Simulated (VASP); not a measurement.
# TiRh (P4/mmm) in VASP: single point with r2SCAN

Aim: the single point of TiRh with r2SCAN.

Program: VASP 6.6.1. These are calculated values, not measurements. Logs are shortened: lines on timing, memory, paths and dates and some standing lists are left out, and cuts for length are marked.

## 1. The cell of the first run

Symmetry: P4/mmm, No. 123, tetragonal system. Conventional cell: a = 3.072 Å, b = 3.072 Å, c = 3.169 Å, α = 90.00°, β = 90.00°, γ = 90.00°. Ti (site symmetry 4/mmm) has 8 Rh at 2.69 Å and 6 Ti at 3.07 to 3.17 Å within 3.5 Å. Within 3.5 Å of Rh (site symmetry 4/mmm) lie 8 Ti at 2.69 Å and 6 Rh at 3.07 to 3.17 Å.

## 2. Single point, r2SCAN

Input file POSCAR:

```
TiRh
1.0
    3.0722129634      0.0000000000      0.0000000000
    0.0000000000      3.0722129634      0.0000000000
    0.0000000000      0.0000000000      3.1688622334
Ti Rh
1 1
Direct
    0.5000000000      0.5000000000      0.5000000000
    0.0000000000      0.0000000000      0.0000000000
```

Input file INCAR.step1:

```
PREC     = Accurate       # precision mode
ENCUT    = 520            # plane-wave cutoff, eV
ISMEAR   = 0              # smearing method
SIGMA    = 0.15           # smearing width, eV
LREAL    = False          # projectors in reciprocal space
LASPH    = True           # aspherical terms in the spheres
NELM     = 60             # most SCF steps
NBANDS   = 20             # bands
GGA      = PE             # functional
ALGO     = Normal         # electronic algorithm
EDIFF    = 1E-4           # SCF threshold, eV
LWAVE    = True           # write WAVECAR
LCHARG   = False          # write CHGCAR
```

Input file INCAR.step2:

```
PREC     = Accurate       # precision mode
ENCUT    = 520            # plane-wave cutoff, eV
EDIFF    = 1E-7           # SCF threshold, eV
ISMEAR   = 0              # smearing method
SIGMA    = 0.15           # smearing width, eV
LREAL    = False          # projectors in reciprocal space
LASPH    = True           # aspherical terms in the spheres
NELM     = 60             # most SCF steps
ALGO     = Normal         # electronic algorithm
ISIF     = 2              # what is computed and relaxed
LWAVE    = False          # write WAVECAR
LCHARG   = False          # write CHGCAR
METAGGA  = R2SCAN         # meta-GGA
LMIXTAU  = True         
NBANDS   = 20             # bands
ISTART   = 1
```

Input file KPOINTS:

```
Automatic mesh
0
Gamma
  18 18 16
```

Potentials or basis: VASP PAW PBE potentials, release 64 (Ti_sv, Rh_pv).

Started as:

```console
$ cat potpaw_PBE.64/Ti_sv/POTCAR potpaw_PBE.64/Rh_pv/POTCAR > POTCAR
$ cp INCAR.step1 INCAR
$ mpirun -np 1 vasp_std > vasp.out
$ cp INCAR.step2 INCAR
$ mpirun -np 1 vasp_std > vasp.out
```

OUTCAR:

```text
PREC = Accurate
   ENCUT = 520
   EDIFF = 1E-7
   ISMEAR = 0
   LREAL = False
   LASPH = True
   NELM = 60
   ISIF = 2
   METAGGA = R2SCAN
   ISTART = 1

 ion  position               nearest neighbor table
   1  0.500  0.500  0.500-   2 2.69   2 2.69   2 2.69   2 2.69   2 2.69   2 2.69   2 2.69   2 2.69

   2  0.000  0.000  0.000-   1 2.69   1 2.69   1 2.69   1 2.69   1 2.69   1 2.69   1 2.69   1 2.69

  LATTYP: Found a simple tetragonal cell.
 ALAT       =     3.0722129634
 C/A-ratio  =     1.0314591700

  Lattice vectors:

 A1 = (   3.0722129634,   0.0000000000,   0.0000000000)
 A2 = (   0.0000000000,   3.0722129634,   0.0000000000)
 A3 = (   0.0000000000,   0.0000000000,   3.1688622334)

Analysis of symmetry for initial positions (statically):
=====================================================================
 Subroutine PRICEL returns:
 Original cell was already a primitive cell.

 Routine SETGRP: Setting up the symmetry group for a
 simple tetragonal supercell.

 Subroutine GETGRP returns: Found 16 space group operations
 (whereof 16 operations were pure point group operations)
 out of a pool of 16 trial point group operations.

The static configuration has the point symmetry D_4h.

Analysis of symmetry for dynamics (positions and initial velocities):
=====================================================================
 Subroutine PRICEL returns:
 Original cell was already a primitive cell.

 Routine SETGRP: Setting up the symmetry group for a
 simple tetragonal supercell.

 Subroutine GETGRP returns: Found 16 space group operations
 (whereof 16 operations were pure point group operations)
 out of a pool of 16 trial point group operations.

The dynamic configuration has the point symmetry D_4h.

 Subroutine INISYM returns: Found 16 space group operations
 (whereof 16 operations are pure point group operations),
 and found     1 'primitive' translations

----------------------------------------------------------------------------------------

                                     Primitive cell

  volume of cell :      29.9093

  direct lattice vectors                    reciprocal lattice vectors
     3.072212963  0.000000000  0.000000000     0.325498268  0.000000000  0.000000000
     0.000000000  3.072212963  0.000000000     0.000000000  0.325498268  0.000000000
     0.000000000  0.000000000  3.168862233     0.000000000  0.000000000  0.315570677

  length of vectors
     3.072212963  3.072212963  3.168862233     0.325498268  0.325498268  0.315570677

  position of ions in fractional coordinates (direct lattice)
     0.500000000  0.500000000  0.500000000
     0.000000000  0.000000000  0.000000000

  ion indices of the primitive-cell ions
   primitive index   ion index
                 1           1
                 2           2

----------------------------------------------------------------------------------------

 KPOINTS: Automatic mesh

Automatic generation of k-mesh.
 Grid dimensions read from file:
 generate k-points for:   18   18   16

 Generating k-lattice:

  Cartesian coordinates                     Fractional coordinates (reciprocal lattice)
     0.018083237  0.000000000  0.000000000     0.055555556  0.000000000  0.000000000
     0.000000000  0.018083237  0.000000000     0.000000000  0.055555556  0.000000000
     0.000000000  0.000000000  0.019723167     0.000000000  0.000000000  0.062500000

  Length of vectors
     0.018083237  0.018083237  0.019723167

  Shift w.r.t. Gamma in fractional coordinates (k-lattice)
     0.000000000  0.000000000  0.000000000

 Subroutine IBZKPT returns following result:
 ===========================================

 Found    495 irreducible k-points:

 Following reciprocal coordinates:
            Coordinates               Weight
  0.000000  0.000000  0.000000      1.000000
  0.055556  0.000000  0.000000      4.000000
  0.111111  0.000000  0.000000      4.000000
  0.166667  0.000000  0.000000      4.000000
  0.222222  0.000000  0.000000      4.000000
  0.277778  0.000000  0.000000      4.000000
[... 16 lines left out ...]
  0.277778  0.111111  0.000000      8.000000
  0.333333  0.111111  0.000000      8.000000
 [... further k-points ...]
   k-points           NKPTS =    495   k-points in BZ     NKDIM =    495   number of bands    NBANDS=     20
   number of dos      NEDOS =    301   number of ions     NIONS =      2
   total plane-waves  NPLWV =  13824
   dimension x,y,z NGX =    24 NGY =   24 NGZ =   24
   dimension x,y,z NGXF=    48 NGYF=   48 NGZF=   48
   ions per type =               1   1
   NGX,Y,Z   is equivalent  to a cutoff of  12.99, 12.99, 12.59 a.u.
   NGXF,Y,Z  is equivalent  to a cutoff of  25.97, 25.97, 25.18 a.u.
 SYSTEM =  unknown system
   PREC   = accura    normal or accurate (medium, high low for compatibility)
   ISTART =      1    job   : 0-new  1-cont  2-samecut
   ICHARG =      0    charge: 1-file 2-atom 10-const
   ISPIN  =      1    spin polarized calculation?
   LNONCOLLINEAR =      F non collinear calculations
   LSORBIT =      F    spin-orbit coupling
   LASPH  =      T    aspherical Exc in radial PAW
   ENCUT  =  520.0 eV  38.22 Ry    6.18 a.u.   5.71  5.71  5.89*2*pi/ulx,y,z
   NELM   =     60;   NELMIN=  2; NELMDL=  0     # of ELM steps
   EDIFF  = 0.1E-06   stopping-criterion for ELM
   LREAL  =      F    real-space projection
   EDIFFG = 0.1E-05   stopping-criterion for IOM
   NSW    =      0    number of steps for IOM
   IBRION =     -1    ionic relax: 0-MD 1-quasi-New 2-CG
   NFREE  =      0    steps in history (QN), initial steepest desc. (CG)
   ISIF   =      2    stress and relaxation
   ISYM   =      2    0-nonsym 1-usesym 2-fastsym
   POTIM  = 0.5000    time-step for ionic-motion
   TEBEG  =    0.0;   TEEND  =   0.0 temperature during run
   PSTRESS=    0.0 pullay stress
   NELECT =      27.0000    total number of electrons
   NUPDOWN=      -1.0000    fix difference up-down
   EMIN   =  10.00;   EMAX   =-10.00  energy-range for DOS
   EFERMI =   0.00;   METHOD = LEGACY
   ISMEAR =     0;   SIGMA  =   0.15  broadening in eV -4-tet -1-fermi 0-gaus
   EFERMI_NEDOS =   21; number of points for ismear=-14 and -15
   IALGO  =     38    algorithm
   IMIX   =      4    mixing-type and parameters
     AMIX     =   0.40;   BMIX     =  1.00
     AMIX_MAG =   1.60;   BMIX_MAG =  1.00
  volume/ion in A,a.u.               =      14.95       100.92
  Fermi-wavevector in a.u.,A,eV,Ry     =   1.582198  2.989920 34.060139  2.503350
  Thomas-Fermi vector in A             =   2.682157
   LORBIT       =      0    0 simple, 1 ext, 2 COOP (PROOUT), +10 PAW based schemes
   METAGGA = R2SCAN    functional components
   LHFCALC =     F    Hartree Fock is set to
   AEXX    =    0.0000 exact exchange contribution
   IVDW    =     0    specifies the selected vdW correction
   LEPSILON=     F    determine dielectric tensor
   LRPA    =     F    only Hartree local field effects (RPA)
 non-spin polarized calculation
 Gauss-broadening in eV      SIGMA  =   0.15
  energy-cutoff  :      520.00
  volume of cell :       29.91
 maximum number of plane-waves:       828
 NGX is ok and might be reduce to    24
   NGX = 11   NGY = 11   NGZ = 11

 number of electron      27.0000004 magnetization

 Free energy of the ion-electron system (eV)
  ---------------------------------------------------
  ext. energy  EPLUGINS =         0.00000000
  ---------------------------------------------------
  free energy    TOTEN  =       -38.66192218 eV

  energy without entropy =      -38.63144093  energy(sigma->0) =      -38.64668156

 E-fermi :  10.8706     XC(G=0): -13.9510

 val. band max:       10.8699431687   @ k =   0.3889   0.3333   0.5000
 cond. band min:      10.8719272087   @ k =   0.4444   0.2222   0.3750
 fundamental gap:      0.0019840400
 Fermi energy:        10.8706347569

 k-point     1 :       0.0000    0.0000    0.0000
  band No.  band energies     occupation
      1     -49.2123      2.00000
      2     -37.4562      2.00000
      3     -37.4562      2.00000
      4     -37.4561      2.00000
      5     -24.3095      2.00000
      6     -24.2849      2.00000
[... 12 lines left out ...]
     19      19.1410      0.00000
     20      20.1372      0.00000

 k-point     2 :       0.0556    0.0000    0.0000
  band No.  band energies     occupation
      1     -49.2118      2.00000
      2     -37.4593      2.00000
      3     -37.4559      2.00000
      4     -37.4557      2.00000
      5     -24.3093      2.00000
      6     -24.2923      2.00000
[... 12 lines left out ...]
     19      19.3324      0.00000
     20      19.8562      0.00000

 k-point     3 :       0.1111    0.0000    0.0000
  band No.  band energies     occupation
      1     -49.2101      2.00000
      2     -37.4682      2.00000
      3     -37.4548      2.00000
      4     -37.4546      2.00000
      5     -24.3134      2.00000
      6     -24.3087      2.00000
[... 12 lines left out ...]
     19      19.1238      0.00000
     20      19.8620      0.00000

 k-point     4 :       0.1667    0.0000    0.0000
  band No.  band energies     occupation
      1     -49.2076      2.00000
      2     -37.4817      2.00000
      3     -37.4532      2.00000
      4     -37.4529      2.00000
      5     -24.3457      2.00000
      6     -24.3079      2.00000
[... 12 lines left out ...]
     19      18.1472      0.00000
     20      20.6394      0.00000

 k-point     5 :       0.2222    0.0000    0.0000
  band No.  band energies     occupation
      1     -49.2045      2.00000
      2     -37.4983      2.00000
      3     -37.4513      2.00000
      4     -37.4508      2.00000
      5     -24.3851      2.00000
      6     -24.3069      2.00000
[... 12 lines left out ...]
     19      17.0942      0.00000
     20      21.5847      0.00000
[... 353 lines left out ...]
      6     -24.3092      2.00000
[... 12 lines left out ...]
     19      18.6028      0.00000
     20      20.4768      0.00000

 k-point    22 :       0.2222    0.1111    0.0000
  band No.  band energies     occupation
      1     -49.2020      2.00000
      2     -37.4977      2.00000
      3     -37.4637      2.00000
      4     -37.4494      2.00000
      5     -24.3826      2.00000
      6     -24.3075      2.00000
[... 12 lines left out ...]
     19      17.5155      0.00000
     20      21.2512      0.00000

 k-point    23 :       0.2778    0.1111    0.0000
  band No.  band energies     occupation
      1     -49.1986      2.00000
      2     -37.5155      2.00000
      3     -37.4620      2.00000
      4     -37.4472      2.00000
      5     -24.4232      2.00000
      6     -24.3054      2.00000
[... 12 lines left out ...]
     19      16.4466      0.00000
     20      22.1090      0.00000

 k-point    24 :       0.3333    0.1111    0.0000
  band No.  band energies     occupation
      1     -49.1954      2.00000
      2     -37.5322      2.00000
      3     -37.4603      2.00000
      4     -37.4452      2.00000
      5     -24.4612      2.00000
      6     -24.3035      2.00000
[... 12 lines left out ...]
     19      15.5009      0.00000
     20      22.9840      0.00000

 [... further k-points ...]

------------------------ aborting loop because EDIFF is reached ----------------------------------------

  FORCE on cell =-STRESS in cart. coord.  units (eV):
  Direction    XX          YY          ZZ          XY          YZ          ZX
  --------------------------------------------------------------------------------------
  -------------------------------------------------------------------------------------
  Total       -0.4878310     -0.4878310     -0.0207213      0.0000000     -0.0000000      0.0000000
  in kB      -26.1320794    -26.1320794     -1.1099982      0.0000000     -0.0000000      0.0000000
  external PRESSURE =     -17.7913857 kB  Pullay stress =       0.0000000 kB

 VOLUME and BASIS-vectors are now :
 -----------------------------------------------------------------------------
  energy-cutoff  :      520.00
  volume of cell :       29.91
      direct lattice vectors                 reciprocal lattice vectors
     3.072212963  0.000000000  0.000000000     0.325498268  0.000000000  0.000000000
     0.000000000  3.072212963  0.000000000     0.000000000  0.325498268  0.000000000
     0.000000000  0.000000000  3.168862233     0.000000000  0.000000000  0.315570677

 POSITION                                       TOTAL-FORCE (eV/Angst)
 -----------------------------------------------------------------------------------
      1.53611      1.53611      1.58443         0.000000      0.000000      0.000000
      0.00000      0.00000      0.00000         0.000000      0.000000      0.000000
 -----------------------------------------------------------------------------------
    total drift:                                0.000000      0.000000     -0.000000

  FREE ENERGIE OF THE ION-ELECTRON SYSTEM (eV)
  ---------------------------------------------------
  free  energy   TOTEN  =       -38.6619221809 eV

  energy  without entropy=      -38.6314409308  energy(sigma->0) =      -38.64668156
```

Run time: 16 min. Hardware: 1 thread of Intel Xeon 8259CL, shared host; peak memory 0.4 GiB.

Results:

- Free energy: -38.6619 eV
- Pressure: -1.8 GPa
- Band gap on the k mesh: zero (an odd number of electrons rules out a gap without spin polarisation)

Levels at points of the mesh, in eV from the Fermi level:
```
           k point  band 11  band 12  band 13  band 14  band 15  band 16
(0.00, 0.00, 0.00)    -2.61    -2.61    -2.41     0.69     0.98     2.50
(0.50, 0.00, 0.00)    -3.03    -2.86    -1.92    -1.12     0.11     0.36
(0.50, 0.50, 0.00)    -4.07    -0.81     0.14     0.71     0.71     1.46
(0.00, 0.00, 0.50)    -2.79    -2.79    -1.83    -1.24     0.18     0.40
(0.50, 0.00, 0.50)    -3.77    -0.99    -0.12     0.45     0.47     1.12
(0.50, 0.50, 0.50)    -2.03    -1.90    -1.90    -0.92    -0.75     2.48
```

Caveat: the PAW data sets were made with another functional, which shifts forces and pressure a little.
